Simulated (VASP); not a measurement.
# Mg3Sc (Pm-3m) in VASP: further runs

The runs below take Mg3Sc through single point, with r2SCAN.

All numbers are computed with VASP 6.6.1; they aren't measurements. Logs are shortened: lines on timing, memory, paths and dates and some standing lists are left out, and cuts for length are marked.

### 1 The cell of the first run

The structure is cubic, space group Pm-3m (No. 221). Conventional cell: a = 4.302 Å, b = 4.302 Å, c = 4.302 Å, α = 90.00°, β = 90.00°, γ = 90.00°. Mg (site symmetry 4/mmm) has 8 Mg at 3.04 Å and 4 Sc at 3.04 Å within 4.0 Å. Sc (site symmetry m-3m) has 12 Mg at 3.04 Å within 4.0 Å.

### 2 Single point, r2SCAN

POSCAR

```
Mg3Sc
1.0
    4.3017020016      0.0000000000      0.0000000000
    0.0000000000      4.3017020016      0.0000000000
    0.0000000000      0.0000000000      4.3017020016
Mg Sc
3 1
Direct
    0.5000000000      0.5000000000      0.0000000000
    0.5000000000      0.0000000000      0.5000000000
    0.0000000000      0.5000000000      0.5000000000
    0.0000000000      0.0000000000      0.0000000000
```

INCAR.step1

```
SYSTEM = Mg3Sc
PREC     = Accurate       ! precision mode
ENCUT    = 520            ! plane-wave cutoff, eV
ISMEAR   = 1              ! smearing method
SIGMA    = 0.05           ! smearing width, eV
LREAL    = .FALSE.        ! projectors in reciprocal space
LASPH    = .TRUE.         ! aspherical terms in the spheres
NELM     = 80             ! most SCF steps
NBANDS   = 16             ! bands
GGA      = PE             ! functional
ALGO     = Normal         ! electronic algorithm
EDIFF    = 1E-4           ! SCF threshold, eV
LWAVE    = .TRUE.         ! write WAVECAR
LCHARG   = .FALSE.        ! write CHGCAR
```

INCAR.step2

```
SYSTEM = Mg3Sc
PREC     = Accurate       ! precision mode
ENCUT    = 520            ! plane-wave cutoff, eV
EDIFF    = 1E-6           ! SCF threshold, eV
ISMEAR   = 1              ! smearing method
SIGMA    = 0.05           ! smearing width, eV
LREAL    = .FALSE.        ! projectors in reciprocal space
LASPH    = .TRUE.         ! aspherical terms in the spheres
NELM     = 80             ! most SCF steps
ALGO     = Normal         ! electronic algorithm
ISIF     = 2              ! what is computed and relaxed
LWAVE    = .FALSE.        ! write WAVECAR
LCHARG   = .TRUE.         ! write CHGCAR
METAGGA  = R2SCAN         ! meta-GGA
LMIXTAU  = .TRUE.       
LELF     = .TRUE.         ! ELF
LVHAR    = .TRUE.       
NBANDS   = 16             ! bands
ISTART   = 1
```

KPOINTS

```
Automatic mesh
0
G
  5 5 5
  0 0 0
```

Potentials or basis: VASP PAW PBE potentials, release 64 (Mg, Sc_sv).

Launch:

```
> cat potpaw_PBE.64/Mg/POTCAR potpaw_PBE.64/Sc_sv/POTCAR > POTCAR
> cp INCAR.step1 INCAR
> mpirun -np 1 vasp_std > vasp.out
> cp INCAR.step2 INCAR
> mpirun -np 1 vasp_std > vasp.out
```

OUTCAR:

```text
SYSTEM = Mg3Sc
   PREC = Accurate
   ENCUT = 520
   EDIFF = 1E-6
   ISMEAR = 1
   LREAL = .FALSE.
   LASPH = .TRUE.
   NELM = 80
   ISIF = 2
   METAGGA = R2SCAN
   ISTART = 1

 ion  position               nearest neighbor table
   1  0.500  0.500  0.000-   2 3.04   3 3.04   4 3.04   2 3.04   3 3.04   2 3.04   4 3.04   2 3.04
                             3 3.04   4 3.04   3 3.04   4 3.04
   2  0.500  0.000  0.500-   1 3.04   3 3.04   4 3.04   1 3.04   4 3.04   1 3.04   3 3.04   1 3.04
                             3 3.04   4 3.04   4 3.04   3 3.04
   3  0.000  0.500  0.500-   1 3.04   2 3.04   4 3.04   1 3.04   4 3.04   2 3.04   4 3.04   4 3.04
                             1 3.04   2 3.04   1 3.04   2 3.04
   4  0.000  0.000  0.000-   1 3.04   2 3.04   3 3.04   2 3.04   3 3.04   1 3.04   3 3.04   3 3.04
                             1 3.04   2 3.04   2 3.04   1 3.04

  LATTYP: Found a simple cubic cell.
 ALAT       =     4.3017020016

  Lattice vectors:

 A1 = (   4.3017020016,   0.0000000000,   0.0000000000)
 A2 = (   0.0000000000,   4.3017020016,   0.0000000000)
 A3 = (   0.0000000000,   0.0000000000,   4.3017020016)

Analysis of symmetry for initial positions (statically):
=====================================================================
 Subroutine PRICEL returns:
 Original cell was already a primitive cell.

 Routine SETGRP: Setting up the symmetry group for a
 simple cubic supercell.

 Subroutine GETGRP returns: Found 48 space group operations
 (whereof 48 operations were pure point group operations)
 out of a pool of 48 trial point group operations.

The static configuration has the point symmetry O_h .

Analysis of symmetry for dynamics (positions and initial velocities):
=====================================================================
 Subroutine PRICEL returns:
 Original cell was already a primitive cell.

 Routine SETGRP: Setting up the symmetry group for a
 simple cubic supercell.

 Subroutine GETGRP returns: Found 48 space group operations
 (whereof 48 operations were pure point group operations)
 out of a pool of 48 trial point group operations.

The dynamic configuration has the point symmetry O_h .

 Subroutine INISYM returns: Found 48 space group operations
 (whereof 48 operations are pure point group operations),
 and found     1 'primitive' translations

----------------------------------------------------------------------------------------

                                     Primitive cell

  volume of cell :      79.6014

  direct lattice vectors                    reciprocal lattice vectors
     4.301702002  0.000000000  0.000000000     0.232466126  0.000000000  0.000000000
     0.000000000  4.301702002  0.000000000     0.000000000  0.232466126  0.000000000
     0.000000000  0.000000000  4.301702002     0.000000000  0.000000000  0.232466126

  length of vectors
     4.301702002  4.301702002  4.301702002     0.232466126  0.232466126  0.232466126

  position of ions in fractional coordinates (direct lattice)
     0.500000000  0.500000000  0.000000000
     0.500000000  0.000000000  0.500000000
     0.000000000  0.500000000  0.500000000
     0.000000000  0.000000000  0.000000000

  ion indices of the primitive-cell ions
   primitive index   ion index
                 1           1
                 2           2
                 3           3
                 4           4

----------------------------------------------------------------------------------------

 KPOINTS: Automatic mesh

Automatic generation of k-mesh.
 Grid dimensions read from file:
 generate k-points for:    5    5    5

 Generating k-lattice:

  Cartesian coordinates                     Fractional coordinates (reciprocal lattice)
     0.046493225  0.000000000  0.000000000     0.200000000  0.000000000  0.000000000
     0.000000000  0.046493225  0.000000000     0.000000000  0.200000000  0.000000000
     0.000000000  0.000000000  0.046493225     0.000000000  0.000000000  0.200000000

  Length of vectors
     0.046493225  0.046493225  0.046493225

  Shift w.r.t. Gamma in fractional coordinates (k-lattice)
     0.000000000  0.000000000  0.000000000

 Subroutine IBZKPT returns following result:
 ===========================================

 Found     10 irreducible k-points:

 Following reciprocal coordinates:
            Coordinates               Weight
  0.000000  0.000000  0.000000      1.000000
  0.200000  0.000000  0.000000      6.000000
  0.400000  0.000000  0.000000      6.000000
  0.200000  0.200000  0.000000     12.000000
  0.400000  0.200000  0.000000     24.000000
  0.400000  0.400000  0.000000     12.000000
  0.200000  0.200000  0.200000      8.000000
  0.400000  0.200000  0.200000     24.000000
  0.400000  0.400000  0.200000     24.000000
  0.400000  0.400000  0.400000      8.000000
   k-points           NKPTS =     10   k-points in BZ     NKDIM =     10   number of bands    NBANDS=     16
[... 71 lines left out ...]
 Fermi energy:         3.7005417380

 k-point     1 :       0.0000    0.0000    0.0000
  band No.  band energies     occupation
      1     -47.9495      2.00000
      2     -25.6374      2.00000
      3     -25.6374      2.00000
      4     -25.6374      2.00000
      5      -3.7391      2.00000
      6       2.7823      2.00000
[... 8 lines left out ...]
     15       9.9051      0.00000
     16       9.9051      0.00000

 k-point     2 :       0.2000    0.0000    0.0000
  band No.  band energies     occupation
      1     -47.9493      2.00000
      2     -25.6427      2.00000
      3     -25.6371      2.00000
      4     -25.6371      2.00000
      5      -3.3787      2.00000
      6       1.4073      2.00000
[... 8 lines left out ...]
     15       9.5478      0.00000
     16      10.4240      0.00000

 k-point     3 :       0.4000    0.0000    0.0000
  band No.  band energies     occupation
      1     -47.9489      2.00000
      2     -25.6513      2.00000
      3     -25.6365      2.00000
      4     -25.6365      2.00000
      5      -2.3324      2.00000
      6      -0.6455      2.00000
[... 8 lines left out ...]
     15       8.7860      0.00000
     16       9.0001      0.00000

 k-point     4 :       0.2000    0.2000    0.0000
  band No.  band energies     occupation
      1     -47.9491      2.00000
      2     -25.6425      2.00000
      3     -25.6421      2.00000
      4     -25.6367      2.00000
      5      -3.0247      2.00000
      6       1.6229      2.00000
[... 8 lines left out ...]
     15       9.0961      0.00000
     16      10.2313      0.00000

 k-point     5 :       0.4000    0.2000    0.0000
  band No.  band energies     occupation
      1     -47.9488      2.00000
      2     -25.6507      2.00000
      3     -25.6416      2.00000
      4     -25.6362      2.00000
      5      -2.0011      2.00000
      6      -0.3284      2.00000
[... 8 lines left out ...]
     15       8.6638      0.00000
     16       8.6839      0.00000

 k-point     6 :       0.4000    0.4000    0.0000
  band No.  band energies     occupation
      1     -47.9485      2.00000
      2     -25.6498      2.00000
      3     -25.6497      2.00000
      4     -25.6357      2.00000
      5      -1.0670      2.00000
      6       0.4396      2.00000
[... 8 lines left out ...]
     15       8.7317      0.00000
     16       9.2328      0.00000

 k-point     7 :       0.2000    0.2000    0.2000
  band No.  band energies     occupation
      1     -47.9489      2.00000
      2     -25.6423      2.00000
      3     -25.6417      2.00000
      4     -25.6417      2.00000
      5      -2.6769      2.00000
      6       1.8355      2.00000
[... 8 lines left out ...]
     15       9.4414      0.00000
     16       9.4414      0.00000

 k-point     8 :       0.4000    0.2000    0.2000
  band No.  band energies     occupation
      1     -47.9486      2.00000
      2     -25.6501      2.00000
      3     -25.6414      2.00000
      4     -25.6410      2.00000
      5      -1.6754      2.00000
      6      -0.0136      2.00000
[... 8 lines left out ...]
     15       8.3083      0.00000
     16       9.1717      0.00000

 k-point     9 :       0.4000    0.4000    0.2000
  band No.  band energies     occupation
      1     -47.9483      2.00000
      2     -25.6492      2.00000
      3     -25.6491      2.00000
      4     -25.6405      2.00000
      5      -0.7568      2.00000
      6       0.7873      2.00000
[... 8 lines left out ...]
     15       8.0631      0.00000
     16       8.8097      0.00000

 k-point    10 :       0.4000    0.4000    0.4000
  band No.  band energies     occupation
      1     -47.9480      2.00000
      2     -25.6483      2.00000
      3     -25.6481      2.00000
      4     -25.6481      2.00000
      5       0.1197      2.00000
      6       1.5437      2.00000
[... 8 lines left out ...]
     15       8.2204      0.00000
     16       8.2204      0.00000

------------------------ aborting loop because EDIFF is reached ----------------------------------------

  FORCE on cell =-STRESS in cart. coord.  units (eV):
  Direction    XX          YY          ZZ          XY          YZ          ZX
  --------------------------------------------------------------------------------------
  -------------------------------------------------------------------------------------
  Total        3.9146586      3.9146586      3.9146586      0.0000000     -0.0000000      0.0000000
  in kB       78.7922508     78.7922508     78.7922508      0.0000000     -0.0000000      0.0000000
  external PRESSURE =      78.7922508 kB  Pullay stress =       0.0000000 kB

 VOLUME and BASIS-vectors are now :
 -----------------------------------------------------------------------------
  energy-cutoff  :      520.00
  volume of cell :       79.60
      direct lattice vectors                 reciprocal lattice vectors
     4.301702002  0.000000000  0.000000000     0.232466126  0.000000000  0.000000000
     0.000000000  4.301702002  0.000000000     0.000000000  0.232466126  0.000000000
     0.000000000  0.000000000  4.301702002     0.000000000  0.000000000  0.232466126

 POSITION                                       TOTAL-FORCE (eV/Angst)
 -----------------------------------------------------------------------------------
      2.15085      2.15085      0.00000         0.000000      0.000000      0.000000
      2.15085      0.00000      2.15085         0.000000      0.000000      0.000000
      0.00000      2.15085      2.15085         0.000000      0.000000      0.000000
      0.00000      0.00000      0.00000         0.000000      0.000000      0.000000
 -----------------------------------------------------------------------------------
    total drift:                                0.000000      0.000000      0.000000

  FREE ENERGIE OF THE ION-ELECTRON SYSTEM (eV)
  ---------------------------------------------------
  free  energy   TOTEN  =       -23.7366852505 eV

  energy  without entropy=      -23.7355897265  energy(sigma->0) =      -23.73632008
```

Run time: 26 s. Hardware: 1 thread of AMD EPYC 9R45 (Zen 5), shared host; peak memory 0.16 GiB.

What came out:

```
Free energy            : -23.7367 eV
Pressure               : 7.9 GPa
Band gap on the k mesh : zero (an odd number of electrons rules out a gap without spin polarisation)
```

Caveat: the cell stands under pressure; the PAW data sets were made with another functional, which shifts forces and pressure a little.

### 3 Single point, r2SCAN

This run uses another cell than the first one, of 20.48 Å³/atom.

POSCAR

```
Mg3Sc
1.0
    4.3428484836      0.0000000000      0.0000000000
    0.0000000000      4.3428484836      0.0000000000
    0.0000000000      0.0000000000      4.3428484836
Mg Sc
3 1
Direct
    0.5000000000      0.5000000000      0.0000000000
    0.5000000000      0.0000000000      0.5000000000
    0.0000000000      0.5000000000      0.5000000000
    0.0000000000      0.0000000000      0.0000000000
```

INCAR.step1

```
SYSTEM = Mg3Sc
PREC = Accurate ; ENCUT = 520
ISMEAR = 1 ; SIGMA = 0.05
LREAL = .FALSE. ; LASPH = .TRUE.
NELM = 60 ; NBANDS = 16
GGA = PE ; ALGO = Normal
EDIFF = 1E-4 ; LWAVE = .TRUE.
LCHARG = .FALSE.
```

INCAR.step2

```
SYSTEM = Mg3Sc
PREC = Accurate ; ENCUT = 520
EDIFF = 1E-7 ; ISMEAR = 1
SIGMA = 0.05 ; LREAL = .FALSE.
LASPH = .TRUE. ; NELM = 60
ALGO = Normal ; ISIF = 2
LWAVE = .FALSE. ; LCHARG = .FALSE.
METAGGA = R2SCAN ; LMIXTAU = .TRUE.
NBANDS = 16 ; ISTART = 1
```

KPOINTS

```
regular mesh
0
G
  5 5 5
  0 0 0
```

Potentials or basis: VASP PAW PBE potentials, release 64 (Mg, Sc_sv).

Launch:

```
> cat potpaw_PBE.64/Mg/POTCAR potpaw_PBE.64/Sc_sv/POTCAR > POTCAR
> cp INCAR.step1 INCAR
> mpirun -np 1 vasp_std > vasp.out
> cp INCAR.step2 INCAR
> mpirun -np 1 vasp_std > vasp.out
```

Run time: 28 s. Hardware: 1 thread of AMD EPYC 9R45 (Zen 5), shared host; peak memory 0.16 GiB.

The run converged. Its results:

```
Free energy            : -23.8355 eV
Pressure               : 5.9 GPa
Band gap on the k mesh : zero (an odd number of electrons rules out a gap without spin polarisation)
```

Levels at points of the mesh, in eV from the Fermi level:
```csv
k point,band 6,band 7,band 8,band 9,band 10,band 11
"(0.00, 0.00, 0.00)",-0.89,-0.89,0.39,0.39,0.39,1.54
```

Caveat: the cell stands under pressure; the PAW data sets were made with another functional, which shifts forces and pressure a little.

### 4 Single point, r2SCAN

This run uses another cell than the first one, of 21.13 Å³/atom.

POSCAR

```
Mg3Sc
1.0
    4.3883462838      0.0000000000      0.0000000000
    0.0000000000      4.3883462838      0.0000000000
    0.0000000000      0.0000000000      4.3883462838
Mg Sc
3 1
Direct
    0.5000000000      0.5000000000      0.0000000000
    0.5000000000      0.0000000000      0.5000000000
    0.0000000000      0.5000000000      0.5000000000
    0.0000000000      0.0000000000      0.0000000000
```

INCAR.step1

```
SYSTEM = Mg3Sc
PREC = Accurate ; ENCUT = 520
ISMEAR = 1 ; SIGMA = 0.05
LREAL = .False. ; LASPH = .True.
NELM = 80 ; NBANDS = 16
GGA = PE ; ALGO = Normal
EDIFF = 1E-4 ; LWAVE = .True.
LCHARG = .False.
```

INCAR.step2

```
SYSTEM = Mg3Sc
PREC = Accurate ; ENCUT = 520
EDIFF = 1E-6 ; ISMEAR = 1
SIGMA = 0.05 ; LREAL = .False.
LASPH = .True. ; NELM = 80
ALGO = Normal ; ISIF = 2
LWAVE = .False. ; LCHARG = .True.
METAGGA = R2SCAN ; LMIXTAU = .True.
LELF = .True. ; LVHAR = .True.
NBANDS = 16 ; ISTART = 1
```

KPOINTS

```
regular mesh
0
Gamma
  5 5 5
  0 0 0
```

Launch:

```
> cat potpaw_PBE.64/Mg/POTCAR potpaw_PBE.64/Sc_sv/POTCAR > POTCAR
> cp INCAR.step1 INCAR
> mpirun -np 1 vasp_std > vasp.out
> cp INCAR.step2 INCAR
> mpirun -np 1 vasp_std > vasp.out
```

Run time: 35 s. Hardware: 1 thread of AMD EPYC 9R45 (Zen 5), shared host; peak memory 0.19 GiB.

It converged, with:

| Quantity | Value |
| --- | --- |
| Free energy | -23.9142 eV |
| Pressure | 3.9 GPa |
| Band gap on the k mesh | zero (an odd number of electrons rules out a gap without spin polarisation) |

Levels at points of the mesh, in eV from the Fermi level:
```csv
k point,band 5,band 6,band 7,band 8,band 9,band 10,band 11,band 12
"(0.00, 0.00, 0.00)",-7.23,-0.86,-0.86,0.35,0.35,0.35,1.50,1.50
```

Caveat: the cell stands under pressure; the PAW data sets were made with another functional, which shifts forces and pressure a little.

### 5 Single point, r2SCAN

This run uses another cell than the first one, of 21.90 Å³/atom.

POSCAR

```
Mg3Sc
1.0
    4.4410004354      0.0000000000      0.0000000000
    0.0000000000      4.4410004354      0.0000000000
    0.0000000000      0.0000000000      4.4410004354
Mg Sc
3 1
Direct
    0.5000000000      0.5000000000      0.0000000000
    0.5000000000      0.0000000000      0.5000000000
    0.0000000000      0.5000000000      0.5000000000
    0.0000000000      0.0000000000      0.0000000000
```

INCAR.step1

```
SYSTEM = Mg3Sc
ALGO = Normal
EDIFF = 1E-4
ENCUT = 520
GGA = PE
ISMEAR = 1
LASPH = .TRUE.
LCHARG = .FALSE.
LREAL = .FALSE.
LWAVE = .TRUE.
NBANDS = 16
NELM = 80
PREC = Accurate
SIGMA = 0.05
```

INCAR.step2

```
SYSTEM = Mg3Sc
ALGO = Normal
EDIFF = 1E-6
ENCUT = 520
ISIF = 2
ISMEAR = 1
ISTART = 1
LASPH = .TRUE.
LCHARG = .FALSE.
LMIXTAU = .TRUE.
LREAL = .FALSE.
LWAVE = .FALSE.
METAGGA = R2SCAN
NBANDS = 16
NELM = 80
PREC = Accurate
SIGMA = 0.05
```

KPOINTS

```
k-points
0
G
  5 5 5
  0 0 0
```

Launch:

```
> cat potpaw_PBE.64/Mg/POTCAR potpaw_PBE.64/Sc_sv/POTCAR > POTCAR
> cp INCAR.step1 INCAR
> mpirun -np 1 vasp_std > vasp.out
> cp INCAR.step2 INCAR
> mpirun -np 1 vasp_std > vasp.out
```

Run time: 37 s. Hardware: 1 thread of AMD EPYC 9R45 (Zen 5), shared host; peak memory 0.19 GiB.

The run converged. Its results:

```yaml
Free_energy: -23.9685 eV
Pressure: 1.8 GPa
Band_gap_on_the_k_mesh: zero (an odd number of electrons rules out a gap without spin polarisation)
```

Levels at points of the mesh, in eV from the Fermi level:
| k point | band 6 | band 7 | band 8 | band 9 | band 10 | band 11 |
| --- | --- | --- | --- | --- | --- | --- |
| (0.00, 0.00, 0.00) | -0.83 | -0.83 | 0.32 | 0.32 | 0.32 | 1.46 |

Caveat: the PAW data sets were made with another functional, which shifts forces and pressure a little.

### 6 The runs side by side

| cell | gap on the mesh (eV) | pressure (GPa) |
| --- | --- | --- |
| a = 4.302 Å, 4 atoms | none | 7.9 |
| a = 4.343 Å, 4 atoms | none | 5.9 |
| a = 4.388 Å, 4 atoms | none | 3.9 |
| a = 4.441 Å, 4 atoms | none | 1.8 |

Alike in all rows: task single point; level r2SCAN; potentials or basis VASP PAW PBE potentials, release 64 (Mg, Sc_sv); no spin polarisation; k mesh 5 × 5 × 5; cutoff (eV) 520; smearing methfessel-paxton 0.05 eV.

Caveats: the PAW data sets were made with another functional, which shifts forces and pressure a little; the cell stands under pressure (at least some runs).

Absolute energies hang on the potentials; compare differences alone.
